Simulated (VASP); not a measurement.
# Dynamics of CsGdMnSe3 at finite temperature, part 3 of 3

Wanted: temperature, pressure and structure of CsGdMnSe3 along a short trajectory. The start is a cell from a database of measured crystal structures.

VASP 6.6.1; PBE, spin-polarised from a ferromagnetic start, 4f electrons in the core; plane waves and PAW (Gd_3, Cs_sv, Se, Mn).

Still holding for the runs below: The data set Gd_3 holds the 4f electrons frozen in the core, so no f bands or f moments appear. The magnetic state follows from one typed start and may not be the lowest.

So far. Step 2 (Relax the host): The run ended after 21 ionic steps, 0.055 eV below its first step, once forces and stress met EDIFFG = -0.03.

## (3) Molecular dynamics (continued)

Parts of OUTCAR (step 3):

```text
 Found      1 irreducible k-points:

   k-points           NKPTS =      1   k-points in BZ     NKDIM =      1   number of bands    NBANDS=    132

   dimension x,y,z NGX =    32 NGY =   64 NGZ =   42
   dimension x,y,z NGXF=    64 NGYF=  128 NGZF=   84

   ENCUT  =  230.0 eV  16.90 Ry    4.11 a.u.  10.37 20.74 13.80*2*pi/ulx,y,z

   NELECT =     172.0000    total number of electrons

 E-fermi :   2.2058

 spin component 1
 k-point     1 :       0.0000    0.0000    0.0000
  band No.  band energies     occupation
    ...
     93       1.5159      0.99874
     94       1.7827      0.98357
     95       1.8273      0.97493
     96       1.9385      0.92994
     97       3.8325      0.00000
     98       3.8418      0.00000
     99       3.9922      0.00000
    100       4.0568      0.00000
    101       4.2619      0.00000
    102       4.3810      0.00000
    ...

 spin component 2
 k-point     1 :       0.0000    0.0000    0.0000
  band No.  band energies     occupation
    ...
     72       0.7786      1.00000
     73       0.8351      1.00000
     74       1.1023      0.99998
     75       1.1540      0.99996
     76       1.2049      0.99994
     77       2.4322      0.10072
     78       2.7091      0.00764
     79       2.7606      0.00465
     80       2.9133      0.00107
     81       3.1110      0.00016
    ...

  Total       -0.3958558     -7.4488318    -11.1763575     -4.9142959      3.8279606     -0.3665003
  in kB       -0.8211425    -15.4514665    -23.1836507    -10.1939579      7.9405209     -0.7602490
  external PRESSURE =     -13.1520866 kB  Pullay stress =       0.0000000 kB

  energy-cutoff  :      230.00
  volume of cell :      772.38
      direct lattice vectors                 reciprocal lattice vectors
     2.132672391 -8.110379436  0.000000000     0.234447636 -0.061649397  0.000000000
     4.265344782 16.220758873  0.000000000     0.117223818  0.030824698  0.000000000
     0.000000000  0.000000000 11.163586279     0.000000000  0.000000000  0.089576949

 POSITION                                       TOTAL-FORCE (eV/Angst)
 -----------------------------------------------------------------------------------
      6.33121      7.88207      0.01190         0.555912      0.906950     -0.675028
      4.20822     -0.00826     11.05935        -0.240058      1.286146      0.452561
      6.21135      7.74814      5.47967        -0.104730      0.580322      1.230178
      2.24627      8.23704      5.65136         0.232000      0.068168     -1.256158
      1.97292     -3.92427      2.61406         0.529682     -0.042006      0.047203
      4.55455      4.56520      2.81163        -0.432329     -0.662520      0.109687
      1.76657      3.69671      8.83003         0.436862     -0.053520     -0.356372
      3.98816     12.14846      8.70535         0.299150      0.225553     -0.236665
      2.23317      7.37501      2.77260        -0.463319     -0.672885      0.082119
      4.43371     15.45763      2.81605         0.208425     -0.194189     -0.841963
      2.13978     -7.26876      8.29461         0.148137     -0.653875      0.056140
      2.46705      9.19026      8.30352        -0.908872     -0.073563      0.250252
      2.35368     -1.87299     10.23524        -0.957406      0.488933     -0.322471
      4.02471      6.27700     10.86971         1.102200     -0.715716     -0.879462
      2.35858      2.04957      5.04624        -0.068969     -0.278030      0.214237
      4.58631      9.97294      4.67511        -0.684080     -0.679848     -0.025294
      2.04807      1.69252      0.58007         0.038413      0.162985      0.779076
      4.34442     10.24033      0.39715         0.054419     -1.505904      0.722359
      1.93997     -2.03869      5.97623         1.118931      0.761558      0.759303
      4.03911      6.03051      6.43363         0.250593      0.539333     -0.017645
      2.42330      0.80590      2.99915        -0.611669      0.142532     -0.773898
      4.32014      8.54871      2.54000         0.514136      1.544372      0.075427
      2.54369     -0.43036      8.02595        -1.436680     -0.826728      0.353606
      4.29084      7.52792      8.42165         0.425555     -0.396584      0.252316
 -----------------------------------------------------------------------------------
    total drift:                                0.006303     -0.048516     -0.000492

  FREE ENERGIE OF THE ION-ELECTRON SYSTEM (eV)
  ---------------------------------------------------
  free  energy   TOTEN  =      -127.1192212389 eV

  energy  without entropy=     -127.0267965422  energy(sigma->0) =     -127.07300889

[... 3 further parts left out ...]
```

Rows from the run:

| time (fs) | T (K) | potential (meV/atom) |
| --- | --- | --- |
| 2.0 | 1302 | 0.0 |
| 36.0 | 999 | 96.4 |
| 68.0 | 1196 | 139.4 |
| 102.0 | 969 | 158.0 |
| 134.0 | 854 | 163.2 |
| 168.0 | 975 | 168.8 |
| 202.0 | 1039 | 176.8 |
| 234.0 | 1078 | 178.4 |
| 268.0 | 1228 | 192.5 |
| 300.0 | 980 | 191.4 |
| 334.0 | 1178 | 183.3 |
| 368.0 | 1438 | 154.3 |
| 400.0 | 1212 | 168.9 |
| 434.0 | 1608 | 122.9 |
| 466.0 | 1299 | 131.9 |
| 500.0 | 1572 | 123.5 |

Mean square displacement at the end: Gd 0.070 Å², Cs 0.22 Å², Se 0.11 Å², Mn 0.14 Å².

Positions (Å) and forces (eV/Å) at 500.0 fs:

```xyz
24
Lattice="2.133 -8.110 0.000 4.265 16.221 0.000 0.000 0.000 11.164" Properties=species:S:1:pos:R:3:forces:R:3 pbc="T T T"
Gd    6.331    7.882    0.012    0.556    0.907   -0.675
Gd    4.208   -0.008   11.059   -0.240    1.286    0.453
Gd    6.211    7.748    5.480   -0.105    0.580    1.230
Gd    2.246    8.237    5.651    0.232    0.068   -1.256
Cs    1.973   -3.924    2.614    0.530   -0.042    0.047
Cs    4.555    4.565    2.812   -0.432   -0.663    0.110
Cs    1.767    3.697    8.830    0.437   -0.054   -0.356
Cs    3.988   12.148    8.705    0.299    0.226   -0.237
Se    2.233    7.375    2.773   -0.463   -0.673    0.082
Se    4.434   15.458    2.816    0.208   -0.194   -0.842
Se    2.140   -7.269    8.295    0.148   -0.654    0.056
Se    2.467    9.190    8.304   -0.909   -0.074    0.250
Se    2.354   -1.873   10.235   -0.957    0.489   -0.322
Se    4.025    6.277   10.870    1.102   -0.716   -0.879
Se    2.359    2.050    5.046   -0.069   -0.278    0.214
Se    4.586    9.973    4.675   -0.684   -0.680   -0.025
Se    2.048    1.693    0.580    0.038    0.163    0.779
Se    4.344   10.240    0.397    0.054   -1.506    0.722
Se    1.940   -2.039    5.976    1.119    0.762    0.759
Se    4.039    6.031    6.434    0.251    0.539   -0.018
Mn    2.423    0.806    2.999   -0.612    0.143   -0.774
Mn    4.320    8.549    2.540    0.514    1.544    0.075
Mn    2.544   -0.430    8.026   -1.437   -0.827    0.354
Mn    4.291    7.528    8.422    0.426   -0.397    0.252
```

This step gave:

```
electronic cycles                                 : 1052
electrons                                         : 172
moment of the cell, from the last line of the log : 19.77 μB
mean temperature over the second half             : 1252 K
mean potential energy over the second half        : -5.259 eV/atom
```

Second half of the stage. The pair distribution g(r) by r; read off at these points:

| r (Å) | Se-Se | Se-Gd | Se-Cs | Gd-Gd | Gd-Cs | Cs-Cs |
| --- | --- | --- | --- | --- | --- | --- |
| 0.04 | 0 | 0 | 0 | 0 | 0 | 0 |
| 0.30 | 0 | 0 | 0 | 0 | 0 | 0 |
| 0.56 | 0 | 0 | 0 | 0 | 0 | 0 |
| 0.73 | 0 | 0 | 0 | 0 | 0 | 0 |
| 0.99 | 0 | 0 | 0 | 0 | 0 | 0 |
| 1.24 | 0 | 0 | 0 | 0 | 0 | 0 |
| 1.50 | 0 | 0 | 0 | 0 | 0 | 0 |
| 1.67 | 0 | 0 | 0 | 0 | 0 | 0 |
| 1.93 | 0 | 0 | 0 | 0 | 0 | 0 |
| 2.19 | 0 | 0 | 0 | 0 | 0 | 0 |
| 2.44 | 0 | 0 | 0 | 0 | 0 | 0 |
| 2.61 | 0 | 2.25 | 0 | 0 | 0 | 0 |
| 2.87 | 0 | 7.25 | 0 | 0 | 0 | 0 |
| 3.13 | 0 | 2.72 | 0.525 | 0 | 0 | 0 |
| 3.39 | 0.109 | 0.814 | 2.28 | 0 | 0 | 0 |
| 3.56 | 0.517 | 0.184 | 3.14 | 0 | 0 | 0 |
| 3.81 | 1.97 | 0.193 | 2.37 | 0 | 0 | 4.04 |
| 4.07 | 3.19 | 0.028 | 2.20 | 2.54 | 0 | 1.35 |
| 4.16 | 3.49 | 0.027 | 2.11 | 3.40 | 1.14 | 1.30 |
| 4.33 | 2.46 | 0 | 0.822 | 2.54 | 0.224 | 0.897 |
| 4.50 | 2.15 | 0.023 | 0.3 | 1.94 | 1.25 | 1.11 |
| 4.76 | 0.784 | 0.392 | 0.681 | 0.495 | 1.61 | 2.23 |
| 5.01 | 0.681 | 1.32 | 0.334 | 0 | 2.84 | 0.111 |
| 5.27 | 0.426 | 1.48 | 0.454 | 1.92 | 2.22 | 0.403 |
| 5.44 | 0.525 | 1.81 | 0.552 | 0.756 | 2.46 | 0.851 |
| 5.70 | 0.757 | 0.92 | 0.776 | 0.517 | 1.25 | 2.07 |
| 5.96 | 0.798 | 0.947 | 0.658 | 0.789 | 1.18 | 1.18 |

From every step, with the plain mean of all displacements taken off; figures from the saved frames alone differ a little. The mean square displacement by time:

| time (fs) | Gd (Å²) | Cs (Å²) | Se (Å²) | Mn (Å²) |
| --- | --- | --- | --- | --- |
| 20 | 0.00935 | 0.0118 | 0.0204 | 0.0158 |
| 40 | 0.0373 | 0.0479 | 0.0619 | 0.0355 |
| 60 | 0.0863 | 0.109 | 0.0927 | 0.07 |
| 80 | 0.163 | 0.197 | 0.105 | 0.145 |
| 100 | 0.256 | 0.295 | 0.101 | 0.206 |
| 120 | 0.346 | 0.387 | 0.101 | 0.210 |
| 140 | 0.410 | 0.463 | 0.117 | 0.153 |
| 160 | 0.447 | 0.536 | 0.146 | 0.0955 |
| 180 | 0.455 | 0.592 | 0.179 | 0.0925 |
| 200 | 0.453 | 0.626 | 0.211 | 0.105 |
| 220 | 0.455 | 0.631 | 0.241 | 0.106 |
| 240 | 0.469 | 0.598 | 0.268 | 0.119 |
| 260 | 0.497 | 0.526 | 0.292 | 0.141 |
| 280 | 0.516 | 0.449 | 0.306 | 0.169 |
| 300 | 0.509 | 0.371 | 0.308 | 0.203 |
| 320 | 0.470 | 0.299 | 0.304 | 0.231 |
| 340 | 0.410 | 0.246 | 0.297 | 0.235 |
| 360 | 0.351 | 0.215 | 0.279 | 0.195 |
| 380 | 0.293 | 0.198 | 0.249 | 0.149 |
| 400 | 0.245 | 0.194 | 0.210 | 0.125 |
| 420 | 0.202 | 0.197 | 0.169 | 0.0954 |
| 440 | 0.160 | 0.205 | 0.136 | 0.0829 |
| 460 | 0.124 | 0.216 | 0.118 | 0.100 |
| 480 | 0.0964 | 0.226 | 0.107 | 0.120 |

## (4) Results

```json
{
 "stage 1 (csvr, 1200 to 1200 K)": "mean temperature over the second half 1252 K"
}
```

What this shows: Over the second half of the last stage the temperature averages 1252 K, against a target of 1200 K at its end. The stage lasts 498 fs, and over its second half the mean square displacements average 0.31 Å² for Gd, 0.28 Å² for Cs, 0.23 Å² for Se and 0.15 Å² for Mn. The run is short and the cell small, so averages carry sampling noise and a crystal can overheat past its melting point. The potential energy still drifts in the second half, so the structure has not settled and the averages are not those of equilibrium. Pair distances beyond half the cell's width count periodic images.

What the underlying runs cost (VASP, PBE, spin-polarised, CsGdMnSe3), all on 4 MPI ranks of Intel Xeon 6975P-C (Granite Rapids), shared host:

| run | atoms | k-mesh | cutoff | wall time |
| --- | --- | --- | --- | --- |
| cell relaxation | 12 | 4×4×2 | 360 eV | 15 min |
| dynamics of 250 steps | 24 | 1×1×1 | 230 eV | 29 min |

[Lines on the potential files, build, host, timing and source positions are cut from VASP's logs without a mark.]

[Logs are printed without paths, hosts, clocks, repeated set-up lines and the standing remarks that a program may print on its own settings, such as how far it seeks lower states.]

[Hosts, paths, dates, database ids (printed as entryN), source tags and the programs' standing remarks are cut or masked in the printed files.]

[Runs that stopped without an error message from VASP are left out.]
